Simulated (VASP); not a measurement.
# HgPd (Pmmm) in VASP: further runs

HgPd is run at these levels: PBEsol; tasks: single point.

Program: VASP 6.6.1. These are calculated values, not measurements. Logs are shortened: lines on timing, memory, paths and dates and some standing lists are left out, and cuts for length are marked.

## 1. The cell of the first run

Symmetry: Pmmm, No. 47, orthorhombic system. The conventional cell has a = 3.030 Å, b = 3.166 Å, c = 3.692 Å, α = 90.00°, β = 90.00°, γ = 90.00°. Within 3.8 Å of Hg (site symmetry mmm) lie 8 Pd at 2.87 Å and 6 Hg at 3.03 to 3.69 Å. Pd (site symmetry mmm) has 8 Hg at 2.87 Å and 6 Pd at 3.03 to 3.69 Å within 3.8 Å.

## 2. Single point, PBEsol (strain +0.0450 x Voigt [0, 1, 0, 0, 0, 0])

INCAR

```
PREC = Accurate ; ENCUT = 520
EDIFF = 1E-6 ; ISMEAR = 0
SIGMA = 0.15 ; LREAL = F
LASPH = T ; NELM = 100
ALGO = Fast ; ISIF = 2
LWAVE = F ; LCHARG = F
GGA = PS ; NBANDS = 18
```

KPOINTS

```
regular mesh
0
Gamma
  16 16 14
```

POSCAR

```
HgPd
1.0
    3.0299525574      0.0000000000      0.0000000000
    0.0000000000      3.1663004225      0.0000000000
    0.0000000000      0.0000000000      3.6920000000
Hg Pd
1 1
Direct
    0.0000000000      0.0000000000      0.0000000000
    0.5000000000      0.5000000000      0.5000000000
```

Potentials or basis: VASP PAW PBE potentials, release 64 (Hg, Pd).

Run with:

```sh
cat potpaw_PBE.64/Hg/POTCAR potpaw_PBE.64/Pd/POTCAR > POTCAR
mpirun -np 1 vasp_std > vasp.out
```

OUTCAR:

```text
PREC = Accurate
   ENCUT = 520
   EDIFF = 1E-6
   ISMEAR = 0
   LREAL = F
   LASPH = T
   NELM = 100
   ISIF = 2
   GGA = PS

 ion  position               nearest neighbor table
   1  0.000  0.000  0.000-   2 2.87   2 2.87   2 2.87   2 2.87   2 2.87   2 2.87   2 2.87   2 2.87

   2  0.500  0.500  0.500-   1 2.87   1 2.87   1 2.87   1 2.87   1 2.87   1 2.87   1 2.87   1 2.87

  LATTYP: Found a simple orthorhombic cell.
 ALAT       =     3.0299525574
 B/A-ratio  =     1.0450000000
 C/A-ratio  =     1.2185009270

  Lattice vectors:

 A1 = (   3.0299525574,   0.0000000000,   0.0000000000)
 A2 = (   0.0000000000,   3.1663004225,   0.0000000000)
 A3 = (   0.0000000000,   0.0000000000,   3.6920000000)

Analysis of symmetry for initial positions (statically):
=====================================================================
 Subroutine PRICEL returns:
 Original cell was already a primitive cell.

 Routine SETGRP: Setting up the symmetry group for a
 simple orthorhombic supercell.

 Subroutine GETGRP returns: Found  8 space group operations
 (whereof  8 operations were pure point group operations)
 out of a pool of  8 trial point group operations.

The static configuration has the point symmetry D_2h.

Analysis of symmetry for dynamics (positions and initial velocities):
=====================================================================
 Subroutine PRICEL returns:
 Original cell was already a primitive cell.

 Routine SETGRP: Setting up the symmetry group for a
 simple orthorhombic supercell.

 Subroutine GETGRP returns: Found  8 space group operations
 (whereof  8 operations were pure point group operations)
 out of a pool of  8 trial point group operations.

The dynamic configuration has the point symmetry D_2h.

 Subroutine INISYM returns: Found  8 space group operations
 (whereof  8 operations are pure point group operations),
 and found     1 'primitive' translations

----------------------------------------------------------------------------------------

                                     Primitive cell

  volume of cell :      35.4201

  direct lattice vectors                    reciprocal lattice vectors
     3.029952557  0.000000000  0.000000000     0.330038171  0.000000000  0.000000000
     0.000000000  3.166300422  0.000000000     0.000000000  0.315826001  0.000000000
     0.000000000  0.000000000  3.692000000     0.000000000  0.000000000  0.270855905

  length of vectors
     3.029952557  3.166300422  3.692000000     0.330038171  0.315826001  0.270855905

  position of ions in fractional coordinates (direct lattice)
     0.000000000  0.000000000  0.000000000
     0.500000000  0.500000000  0.500000000

  ion indices of the primitive-cell ions
   primitive index   ion index
                 1           1
                 2           2

----------------------------------------------------------------------------------------

 KPOINTS: regular mesh

Automatic generation of k-mesh.
 Grid dimensions read from file:
 generate k-points for:   16   16   14

 Generating k-lattice:

  Cartesian coordinates                     Fractional coordinates (reciprocal lattice)
     0.020627386  0.000000000  0.000000000     0.062500000  0.000000000  0.000000000
     0.000000000  0.019739125  0.000000000     0.000000000  0.062500000  0.000000000
     0.000000000  0.000000000  0.019346850     0.000000000  0.000000000  0.071428571

  Length of vectors
     0.020627386  0.019739125  0.019346850

  Shift w.r.t. Gamma in fractional coordinates (k-lattice)
     0.000000000  0.000000000  0.000000000

 Subroutine IBZKPT returns following result:
 ===========================================

 Found    648 irreducible k-points:

 Following reciprocal coordinates:
            Coordinates               Weight
  0.000000  0.000000  0.000000      1.000000
  0.062500  0.000000  0.000000      2.000000
  0.125000  0.000000  0.000000      2.000000
  0.187500  0.000000  0.000000      2.000000
  0.250000  0.000000  0.000000      2.000000
  0.312500  0.000000  0.000000      2.000000
[... 16 lines left out ...]
  0.250000  0.125000  0.000000      4.000000
  0.312500  0.125000  0.000000      4.000000
 [... further k-points ...]
   k-points           NKPTS =    648   k-points in BZ     NKDIM =    648   number of bands    NBANDS=     18
   number of dos      NEDOS =    301   number of ions     NIONS =      2
   total plane-waves  NPLWV =  16128
   dimension x,y,z NGX =    24 NGY =   24 NGZ =   28
   dimension x,y,z NGXF=    48 NGYF=   48 NGZF=   56
   ions per type =               1   1
   NGX,Y,Z   is equivalent  to a cutoff of  13.17, 12.60, 12.61 a.u.
   NGXF,Y,Z  is equivalent  to a cutoff of  26.34, 25.20, 25.22 a.u.
 SYSTEM =  unknown system
   PREC   = accura    normal or accurate (medium, high low for compatibility)
   ISTART =      0    job   : 0-new  1-cont  2-samecut
   ICHARG =      2    charge: 1-file 2-atom 10-const
   ISPIN  =      1    spin polarized calculation?
   LNONCOLLINEAR =      F non collinear calculations
   LSORBIT =      F    spin-orbit coupling
   LASPH  =      T    aspherical Exc in radial PAW
   ENCUT  =  520.0 eV  38.22 Ry    6.18 a.u.   5.63  5.89  6.86*2*pi/ulx,y,z
   NELM   =    100;   NELMIN=  2; NELMDL= -5     # of ELM steps
   EDIFF  = 0.1E-05   stopping-criterion for ELM
   LREAL  =      F    real-space projection
   EDIFFG = 0.1E-04   stopping-criterion for IOM
   NSW    =      0    number of steps for IOM
   IBRION =     -1    ionic relax: 0-MD 1-quasi-New 2-CG
   NFREE  =      0    steps in history (QN), initial steepest desc. (CG)
   ISIF   =      2    stress and relaxation
   ISYM   =      2    0-nonsym 1-usesym 2-fastsym
   POTIM  = 0.5000    time-step for ionic-motion
   TEBEG  =    0.0;   TEEND  =   0.0 temperature during run
   PSTRESS=    0.0 pullay stress
   NELECT =      22.0000    total number of electrons
   NUPDOWN=      -1.0000    fix difference up-down
   EMIN   =  10.00;   EMAX   =-10.00  energy-range for DOS
   EFERMI =   0.00;   METHOD = LEGACY
   ISMEAR =     0;   SIGMA  =   0.15  broadening in eV -4-tet -1-fermi 0-gaus
   EFERMI_NEDOS =   21; number of points for ismear=-14 and -15
   IALGO  =     68    algorithm
   IMIX   =      4    mixing-type and parameters
     AMIX     =   0.40;   BMIX     =  1.00
     AMIX_MAG =   1.60;   BMIX_MAG =  1.00
  volume/ion in A,a.u.               =      17.71       119.51
  Fermi-wavevector in a.u.,A,eV,Ry     =   1.396794  2.639559 26.545440  1.951035
  Thomas-Fermi vector in A             =   2.520114
   LORBIT       =      0    0 simple, 1 ext, 2 COOP (PROOUT), +10 PAW based schemes
   GGA     = PS    functional components
   LHFCALC =     F    Hartree Fock is set to
   AEXX    =    0.0000 exact exchange contribution
   IVDW    =     0    specifies the selected vdW correction
   LEPSILON=     F    determine dielectric tensor
   LRPA    =     F    only Hartree local field effects (RPA)
 non-spin polarized calculation
 RMM-DIIS sequential band-by-band and
 Gauss-broadening in eV      SIGMA  =   0.15
  energy-cutoff  :      520.00
  volume of cell :       35.42
 maximum number of plane-waves:       970
 NGX is ok and might be reduce to    24
   NGX = 11   NGY = 11   NGZ = 13

 number of electron      21.9999999 magnetization

 Free energy of the ion-electron system (eV)
  ---------------------------------------------------
  ext. energy  EPLUGINS =         0.00000000
  ---------------------------------------------------
  free energy    TOTEN  =        -6.95983241 eV

  energy without entropy =       -6.95281250  energy(sigma->0) =       -6.95632246

 E-fermi :   6.2185     XC(G=0): -12.4729

 val. band max:        6.2173076582   @ k =   0.0000   0.4375   0.0000
 cond. band min:       6.2232781622   @ k =   0.3750   0.0625   0.4286
 fundamental gap:      0.0059705040
 Fermi energy:         6.2185313044

 k-point     1 :       0.0000    0.0000    0.0000
  band No.  band energies     occupation
      1      -3.1615      2.00000
      2      -2.0452      2.00000
      3      -1.7731      2.00000
      4      -0.6992      2.00000
      5      -0.5210      2.00000
      6      -0.2035      2.00000
[... 10 lines left out ...]
     17      21.8765      0.00000
     18      22.0932      0.00000

 k-point     2 :       0.0625    0.0000    0.0000
  band No.  band energies     occupation
      1      -3.0775      2.00000
      2      -2.0077      2.00000
      3      -1.7498      2.00000
      4      -0.6871      2.00000
      5      -0.5487      2.00000
      6      -0.2291      2.00000
[... 10 lines left out ...]
     17      21.9685      0.00000
     18      22.5322      0.00000

 k-point     3 :       0.1250    0.0000    0.0000
  band No.  band energies     occupation
      1      -2.8342      2.00000
      2      -1.8966      2.00000
      3      -1.6787      2.00000
      4      -0.6524      2.00000
      5      -0.6265      2.00000
      6      -0.3012      2.00000
[... 10 lines left out ...]
     17      22.2061      0.00000
     18      23.5183      0.00000

 k-point     4 :       0.1875    0.0000    0.0000
  band No.  band energies     occupation
      1      -2.4693      2.00000
      2      -1.7117      2.00000
      3      -1.5486      2.00000
      4      -0.7407      2.00000
      5      -0.5992      2.00000
      6      -0.4072      2.00000
[... 375 lines left out ...]
      4      -0.8199      2.00000
      5      -0.6146      2.00000
      6      -0.4632      2.00000
[... 10 lines left out ...]
     17      22.4405      0.00000
     18      22.7187      0.00000

 k-point    23 :       0.2500    0.1250    0.0000
  band No.  band energies     occupation
      1      -1.8316      2.00000
      2      -1.4277      2.00000
      3      -1.2395      2.00000
      4      -0.9295      2.00000
      5      -0.6169      2.00000
      6      -0.5284      2.00000
[... 10 lines left out ...]
     17      22.2961      0.00000
     18      22.3133      0.00000

 k-point    24 :       0.3125    0.1250    0.0000
  band No.  band energies     occupation
      1      -1.5886      2.00000
      2      -1.3026      2.00000
      3      -1.0542      2.00000
      4      -0.9759      2.00000
      5      -0.6016      2.00000
      6      -0.2727      2.00000
[... 10 lines left out ...]
     17      20.9966      0.00000
     18      21.1111      0.00000

 [... further k-points ...]

------------------------ aborting loop because EDIFF is reached ----------------------------------------

  FORCE on cell =-STRESS in cart. coord.  units (eV):
  Direction    XX          YY          ZZ          XY          YZ          ZX
  --------------------------------------------------------------------------------------
  -------------------------------------------------------------------------------------
  Total       -0.8835414     -1.2761105     -1.0080919      0.0000000      0.0000000      0.0000000
  in kB      -39.9657410    -57.7230422    -45.5996049      0.0000000      0.0000000      0.0000000
  external PRESSURE =     -47.7627960 kB  Pullay stress =       0.0000000 kB

 VOLUME and BASIS-vectors are now :
 -----------------------------------------------------------------------------
  energy-cutoff  :      520.00
  volume of cell :       35.42
      direct lattice vectors                 reciprocal lattice vectors
     3.029952557  0.000000000  0.000000000     0.330038171  0.000000000  0.000000000
     0.000000000  3.166300422  0.000000000     0.000000000  0.315826001  0.000000000
     0.000000000  0.000000000  3.692000000     0.000000000  0.000000000  0.270855905

 POSITION                                       TOTAL-FORCE (eV/Angst)
 -----------------------------------------------------------------------------------
      0.00000      0.00000      0.00000         0.000000      0.000000      0.000000
      1.51498      1.58315      1.84600         0.000000      0.000000      0.000000
 -----------------------------------------------------------------------------------
    total drift:                                0.000000      0.000000     -0.000000

  FREE ENERGIE OF THE ION-ELECTRON SYSTEM (eV)
  ---------------------------------------------------
  free  energy   TOTEN  =        -6.9598324142 eV

  energy  without entropy=       -6.9528124979  energy(sigma->0) =       -6.95632246
```

Run time: 2.6 min. Hardware: 1 thread of AMD EPYC 9R45 (Zen 5), shared host; peak memory 0.47 GiB.

What came out:

| Property | Result |
| --- | --- |
| Free energy | -6.9598 eV |
| Pressure | -4.8 GPa |
| Band gap on the k mesh | zero (bands 11 and 12 overlap by 3.46 eV) |

Caveat: the cell differs from its parent crystal (strain +0.0450 x Voigt [0, 1, 0, 0, 0, 0]); the cell stands under tension; the PAW data sets were made with another functional, which shifts forces and pressure a little; spin-orbit coupling is left out, which moves the levels of the heavy elements.

## 3. Single point, PBEsol (strain +0.0525 x Voigt [0, 1, 0, 0, 0, 0])

INCAR

```
SYSTEM = HgPd
  PREC = Accurate
  ENCUT = 520
  EDIFF = 1E-6
  ISMEAR = 0
  SIGMA = 0.15
  LREAL = .False.
  LASPH = .True.
  NELM = 80
  ALGO = Fast
  ISIF = 2
  LWAVE = .False.
  LCHARG = .False.
  GGA = PS
  NBANDS = 18
```

KPOINTS

```
regular mesh
0
Gamma
  16 16 14
  0 0 0
```

POSCAR: that of step 2 with these lines changed.

```diff
@@ -3,3 +3,3 @@
     3.0299525574      0.0000000000      0.0000000000
-    0.0000000000      3.1663004225      0.0000000000
+    0.0000000000      3.1890250667      0.0000000000
     0.0000000000      0.0000000000      3.6920000000
```

Potentials or basis: VASP PAW PBE potentials, release 64 (Hg, Pd).

Run with:

```sh
cat potpaw_PBE.64/Hg/POTCAR potpaw_PBE.64/Pd/POTCAR > POTCAR
mpirun -np 1 vasp_std > vasp.out
```

OUTCAR:

```text
SYSTEM = HgPd
   PREC = Accurate
   ENCUT = 520
   EDIFF = 1E-6
   ISMEAR = 0
   LREAL = .False.
   LASPH = .True.
   NELM = 80
   ISIF = 2
   GGA = PS

 ion  position               nearest neighbor table
   1  0.000  0.000  0.000-   2 2.87   2 2.87   2 2.87   2 2.87   2 2.87   2 2.87   2 2.87   2 2.87

   2  0.500  0.500  0.500-   1 2.87   1 2.87   1 2.87   1 2.87   1 2.87   1 2.87   1 2.87   1 2.87

  LATTYP: Found a simple orthorhombic cell.
 ALAT       =     3.0299525574
 B/A-ratio  =     1.0525000000
 C/A-ratio  =     1.2185009270

[... 696 lines left out ...]

  FORCE on cell =-STRESS in cart. coord.  units (eV):
  Direction    XX          YY          ZZ          XY          YZ          ZX
  --------------------------------------------------------------------------------------
  -------------------------------------------------------------------------------------
  Total       -1.0417486     -1.4599611     -1.2159313      0.0000000      0.0000000      0.0000000
  in kB      -46.7862288    -65.5686778    -54.6089935      0.0000000      0.0000000      0.0000000
  external PRESSURE =     -55.6546334 kB  Pullay stress =       0.0000000 kB

 VOLUME and BASIS-vectors are now :
 -----------------------------------------------------------------------------
  energy-cutoff  :      520.00
  volume of cell :       35.67
      direct lattice vectors                 reciprocal lattice vectors
     3.029952557  0.000000000  0.000000000     0.330038171  0.000000000  0.000000000
     0.000000000  3.189025067  0.000000000     0.000000000  0.313575459  0.000000000
     0.000000000  0.000000000  3.692000000     0.000000000  0.000000000  0.270855905

 POSITION                                       TOTAL-FORCE (eV/Angst)
 -----------------------------------------------------------------------------------
      0.00000      0.00000      0.00000         0.000000      0.000000      0.000000
      1.51498      1.59451      1.84600         0.000000      0.000000      0.000000
 -----------------------------------------------------------------------------------
    total drift:                                0.000000      0.000000     -0.000000

  FREE ENERGIE OF THE ION-ELECTRON SYSTEM (eV)
  ---------------------------------------------------
  free  energy   TOTEN  =        -6.9502990622 eV

  energy  without entropy=       -6.9433928999  energy(sigma->0) =       -6.94684598
```

OSZICAR:

```text
N       E                     dE             d eps       ncg     rms          rms(c)
DAV:   1     0.148389951661E+03    0.14839E+03   -0.11792E+04 23888   0.121E+03
DAV:   2    -0.429098451765E+01   -0.15268E+03   -0.14417E+03 24142   0.294E+02
DAV:   3    -0.730918516474E+01   -0.30182E+01   -0.30069E+01 26754   0.467E+01
DAV:   4    -0.732206823868E+01   -0.12883E-01   -0.12881E-01 25594   0.274E+00
DAV:   5    -0.732223445258E+01   -0.16621E-03   -0.16621E-03 25698   0.357E-01    0.832E+00
RMM:   6    -0.699628878550E+01    0.32595E+00   -0.51679E-01 23383   0.560E+00    0.652E+00
RMM:   7    -0.696065937142E+01    0.35629E-01   -0.83323E-02 24048   0.216E+00    0.289E+00
RMM:   8    -0.695239383645E+01    0.82655E-02   -0.14510E-02 24175   0.801E-01    0.111E+00
RMM:   9    -0.695030067046E+01    0.20932E-02   -0.44324E-03 25002   0.647E-01    0.893E-02
RMM:  10    -0.695029550277E+01    0.51677E-05   -0.12037E-04 25858   0.101E-01    0.268E-02
RMM:  11    -0.695029847353E+01   -0.29708E-05   -0.16770E-05 26927   0.304E-02    0.671E-03
RMM:  12    -0.695029906218E+01   -0.58866E-06   -0.35175E-06 21574   0.145E-02
   1 F= -.69502991E+01 E0= -.69468460E+01  d E =-.690616E-02
```

stdout:

```text
POSCAR found type information on POSCAR HgPd
 POSCAR found :  2 types and       2 ions
 scaLAPACK will be used
 -----------------------------------------------------------------------------
|                                                                             |
|                                                                             |
|     You enforced a specific xc type in the INCAR file but a different       |
|     I HOPE YOU KNOW WHAT YOU ARE DOING!                                     |
|                                                                             |
 -----------------------------------------------------------------------------

 LDA part: xc-table for (Slater+PW92), standard interpolation
 POSCAR, INCAR and KPOINTS ok, starting setup
 FFT: planning ... GRIDC
 FFT: planning ... GRID_SOFT
 FFT: planning ... GRID
 WAVECAR not read
 entering main loop
```

Wall time 2.3 min (1 thread of AMD EPYC 9R45 (Zen 5), shared host); peak memory 0.48 GiB.

Results:

| Property | Result |
| --- | --- |
| Free energy | -6.9503 eV |
| Pressure | -5.6 GPa |
| Band gap on the k mesh | zero (bands 11 and 12 overlap by 3.41 eV) |

Stress tensor (GPa, compression positive):
```
-4.68  0.00  0.00
 0.00 -6.56  0.00
 0.00  0.00 -5.46
```

Levels at points of the mesh, in eV from the Fermi level:
```tsv
k point	band 8	band 9	band 10	band 11	band 12	band 13	band 14	band 15
(0.00, 0.00, 0.00)	-2.53	-1.47	-1.41	-1.32	3.08	6.90	8.38	8.55
(0.50, 0.00, 0.00)	-3.17	-3.08	-2.48	-1.91	0.37	10.07	10.29	11.24
(0.00, 0.50, 0.00)	-3.29	-3.14	-2.15	-1.75	-0.16	9.76	9.87	10.73
(0.50, 0.50, 0.00)	-1.65	-1.54	-0.85	-0.17	0.01	2.78	5.80	10.28
(0.00, 0.00, 0.50)	-3.48	-2.40	-2.12	-1.56	-1.49	11.60	13.08	13.11
(0.50, 0.00, 0.50)	-1.67	-1.45	-1.19	-1.15	-0.52	1.98	4.53	12.97
(0.00, 0.50, 0.50)	-1.50	-1.40	-1.38	-1.37	-0.92	1.67	3.89	13.88
(0.50, 0.50, 0.50)	-3.76	-1.50	-0.85	1.25	5.14	5.64	6.10	6.36
```

Caveat: the cell differs from its parent crystal (strain +0.0525 x Voigt [0, 1, 0, 0, 0, 0]); the cell stands under tension; the PAW data sets were made with another functional, which shifts forces and pressure a little; spin-orbit coupling is left out, which moves the levels of the heavy elements.
